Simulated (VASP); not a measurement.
# MnCl2 (Scacchite) (R-3m) in VASP: further runs, part 2 of 2

VASP 6.6.1. Earlier steps stand in the parts before.

### Step 4. Single point, PBEsol (volume scaled by 1.2)

File INCAR:

```
SYSTEM = MnCl2
PREC = Accurate ; ENCUT = 520
EDIFF = 1E-7 ; ISMEAR = -1
SIGMA = 0.08 ; LREAL = .False.
LASPH = .True. ; NELM = 100
ALGO = Normal ; ISIF = 2
LWAVE = .False. ; LCHARG = .False.
GGA = PS ; NBANDS = 20
```

File KPOINTS:

```
Automatic mesh
0
Gamma
  9 9 9
  0 0 0
```

File POSCAR:

```
MnCl2
1.0
    1.9584797430      1.1307288068      6.1882150678
   -1.9584797430      1.1307288068      6.1882150678
    0.0000000000     -2.2614576136      6.1882150678
Mn Cl
1 2
Direct
    0.0000000000      0.0000000000      0.0000000000
    0.2500000000      0.2500000000      0.2500000000
    0.7500000000      0.7500000000      0.7500000000
```

Potentials or basis: VASP PAW PBE potentials, release 64 (Mn_pv, Cl).

Command:

```bash
> cat potpaw_PBE.64/Mn_pv/POTCAR potpaw_PBE.64/Cl/POTCAR > POTCAR
> mpirun -np 1 vasp_std > vasp.out
```

OUTCAR:

```text
SYSTEM = MnCl2
   PREC = Accurate
   ENCUT = 520
   EDIFF = 1E-7
   ISMEAR = -1
   LREAL = .False.
   LASPH = .True.
   NELM = 100
   ISIF = 2
   GGA = PS

 ion  position               nearest neighbor table
   1  0.000  0.000  0.000-   3 2.74   2 2.74   3 2.74   3 2.74   2 2.74   2 2.74
   2  0.250  0.250  0.250-   1 2.74   1 2.74   1 2.74
   3  0.750  0.750  0.750-   1 2.74   1 2.74   1 2.74

  LATTYP: Found a trigonal (rhomboedric) cell.
 ALAT       =     6.5884896800
 COS(alpha) =     0.8232756376

  Lattice vectors:

 A1 = (   1.9584797430,   1.1307288068,   6.1882150678)
 A2 = (  -1.9584797430,   1.1307288068,   6.1882150678)
 A3 = (   0.0000000000,  -2.2614576136,   6.1882150678)

Analysis of symmetry for initial positions (statically):
=====================================================================
 Subroutine PRICEL returns:
 Original cell was already a primitive cell.

 Routine SETGRP: Setting up the symmetry group for a
 trigonal (rhombohedral) supercell.

 Subroutine GETGRP returns: Found 12 space group operations
 (whereof 12 operations were pure point group operations)
 out of a pool of 12 trial point group operations.

The static configuration has the point symmetry D_3d.

Analysis of symmetry for dynamics (positions and initial velocities):
=====================================================================
 Subroutine PRICEL returns:
 Original cell was already a primitive cell.

 Routine SETGRP: Setting up the symmetry group for a
 trigonal (rhombohedral) supercell.

 Subroutine GETGRP returns: Found 12 space group operations
 (whereof 12 operations were pure point group operations)
 out of a pool of 12 trial point group operations.

The dynamic configuration has the point symmetry D_3d.

 Subroutine INISYM returns: Found 12 space group operations
 (whereof 12 operations are pure point group operations),
[... 106 lines left out ...]
   POTIM  = 0.5000    time-step for ionic-motion
   TEBEG  =    0.0;   TEEND  =   0.0 temperature during run
   PSTRESS=    0.0 pullay stress
   NELECT =      27.0000    total number of electrons
   NUPDOWN=      -1.0000    fix difference up-down
   EMIN   =  10.00;   EMAX   =-10.00  energy-range for DOS
   EFERMI =   0.00;   METHOD = LEGACY
   ISMEAR =    -1;   SIGMA  =   0.08  broadening in eV -4-tet -1-fermi 0-gaus
   EFERMI_NEDOS =   21; number of points for ismear=-14 and -15
   IALGO  =     38    algorithm
   IMIX   =      4    mixing-type and parameters
     AMIX     =   0.40;   BMIX     =  1.00
     AMIX_MAG =   1.60;   BMIX_MAG =  1.00
  volume/ion in A,a.u.               =      27.41       184.96
  Fermi-wavevector in a.u.,A,eV,Ry     =   1.129444  2.134340 17.356186  1.275644
  Thomas-Fermi vector in A             =   2.266137
   LORBIT       =      0    0 simple, 1 ext, 2 COOP (PROOUT), +10 PAW based schemes
   GGA     = PS    functional components
   LHFCALC =     F    Hartree Fock is set to
   AEXX    =    0.0000 exact exchange contribution
   IVDW    =     0    specifies the selected vdW correction
   LEPSILON=     F    determine dielectric tensor
   LRPA    =     F    only Hartree local field effects (RPA)
 non-spin polarized calculation
  energy-cutoff  :      520.00
  volume of cell :       82.22
 maximum number of plane-waves:      2261
 NGX is ok and might be reduce to    50
   NGX = 25   NGY = 25   NGZ = 25

 number of electron      26.9999999 magnetization

 Free energy of the ion-electron system (eV)
  ---------------------------------------------------
  ext. energy  EPLUGINS =         0.00000000
  ---------------------------------------------------
  free energy    TOTEN  =       -12.62224374 eV

  energy without entropy =      -12.41494929  energy(sigma->0) =      -12.51859651

 E-fermi :   1.4105     XC(G=0):  -8.3978

 val. band max:        1.3915344247   @ k =  -0.3333   0.1111   0.1111
 cond. band min:       1.6081010203   @ k =  -0.4444   0.3333   0.3333
 fundamental gap:      0.2165665956
 Fermi energy:         1.4105201161

 k-point     1 :       0.0000    0.0000    0.0000
  band No.  band energies     occupation
      1     -46.2863      2.00000
      2     -46.2804      2.00000
      3     -46.2804      2.00000
      4     -14.0389      2.00000
      5     -13.6041      2.00000
      6      -3.4539      2.00000
[... 541 lines left out ...]
     19       8.8117      0.00000
     20       9.4323      0.00000

 [... further k-points ...]
[... 5 lines left out ...]
  --------------------------------------------------------------------------------------
  -------------------------------------------------------------------------------------
  Total       -7.6444130     -7.6444130     -6.7598870      0.0000000     -0.0000000      0.0000000
  in kB     -148.9568682   -148.9568682   -131.7212451      0.0000000     -0.0000000      0.0000000
  external PRESSURE =    -143.2116605 kB  Pullay stress =       0.0000000 kB

 VOLUME and BASIS-vectors are now :
 -----------------------------------------------------------------------------
  energy-cutoff  :      520.00
  volume of cell :       82.22
      direct lattice vectors                 reciprocal lattice vectors
     1.958479743  1.130728807  6.188215068     0.255300062  0.147397560  0.053865829
    -1.958479743  1.130728807  6.188215068    -0.255300062  0.147397560  0.053865829
     0.000000000 -2.261457614  6.188215068     0.000000000 -0.294795119  0.053865829

 POSITION                                       TOTAL-FORCE (eV/Angst)
 -----------------------------------------------------------------------------------
      0.00000      0.00000      0.00000         0.000000      0.000000      0.000000
      0.00000      0.00000      4.64116         0.000000     -0.000000      2.188278
      0.00000      0.00000     13.92348         0.000000      0.000000     -2.188278
 -----------------------------------------------------------------------------------
    total drift:                               -0.000000     -0.000000     -0.000000

  FREE ENERGIE OF THE ION-ELECTRON SYSTEM (eV)
  ---------------------------------------------------
  free  energy   TOTEN  =       -12.6222437396 eV

  energy  without entropy=      -12.4149492898  energy(sigma->0) =      -12.51859651
```

stdout:

```text
POSCAR found type information on POSCAR MnCl
 POSCAR found :  2 types and       3 ions
 scaLAPACK will be used
 -----------------------------------------------------------------------------
|                                                                             |
|                                                                             |
|     You enforced a specific xc type in the INCAR file but a different       |
|     I HOPE YOU KNOW WHAT YOU ARE DOING!                                     |
|                                                                             |
 -----------------------------------------------------------------------------

 LDA part: xc-table for (Slater+PW92), standard interpolation
 POSCAR, INCAR and KPOINTS ok, starting setup
 FFT: planning ... GRIDC
 FFT: planning ... GRID_SOFT
 FFT: planning ... GRID
 WAVECAR not read
 entering main loop
```

Run time: 5.4 min. Hardware: 1 thread of AMD EPYC 7R13 (Zen 3), shared host; peak memory 0.38 GiB.

What came out:

| Quantity | Value |
| --- | --- |
| Free energy | -12.6222 eV |
| Pressure | -14.3 GPa |
| Largest force | 2.188 eV/Å |

Forces in eV/Å, atoms in the order of the input:
```
Mn   0.000  0.000  0.000
Cl   0.000  0.000  2.188
Cl   0.000  0.000 -2.188
```

Stress tensor (GPa, compression positive):
```
-14.90   0.00   0.00
  0.00 -14.90   0.00
  0.00   0.00 -13.17
```

Levels at points of the mesh, in eV from the Fermi level:
```tsv
k point	band 10	band 11	band 12	band 13	band 14	band 15	band 16	band 17	band 18	band 19
(0.00, 0.00, 0.00)	-2.56	-2.40	-0.33	-0.33	-0.19	0.37	0.37	2.16	4.72	7.93
```

Caveat: the PAW data sets were made with another functional, which shifts forces and pressure a little; an odd number of electrons without spin polarisation forces a metal; a magnetic or distorted state may lie lower; the run has no spin polarisation; semilocal functionals often make such compounds metallic where correlation or magnetic order opens a gap, which also shifts bond lengths. Spin polarisation is off, so any magnetic state and its effect on volume and gap are missing.

### Step 5. Overview

| cell | gap on the mesh (eV) | pressure (GPa) | largest force (eV/Å) |
| --- | --- | --- | --- |
| a = 6.322 Å, angles 34.6°, 3 atoms | none | -14.6 | 2.09 |
| a = 6.439 Å, angles 34.6°, 3 atoms | none | -14.6 | 2.15 |
| a = 6.588 Å, angles 34.6°, 3 atoms | none | -14.3 | 2.19 |

Alike in all rows: task single point; level PBEsol; potentials or basis VASP PAW PBE potentials, release 64 (Mn_pv, Cl); no spin polarisation; k mesh 9 × 9 × 9; cutoff (eV) 520; smearing fermi-dirac 0.08 eV.

Caveats: the PAW data sets were made with another functional, which shifts forces and pressure a little; an odd number of electrons without spin polarisation forces a metal; a magnetic or distorted state may lie lower; the run has no spin polarisation; semilocal functionals often make such compounds metallic where correlation or magnetic order opens a gap, which also shifts bond lengths.

Total energies depend on the potentials used, so only differences within one code and one set of settings carry meaning.
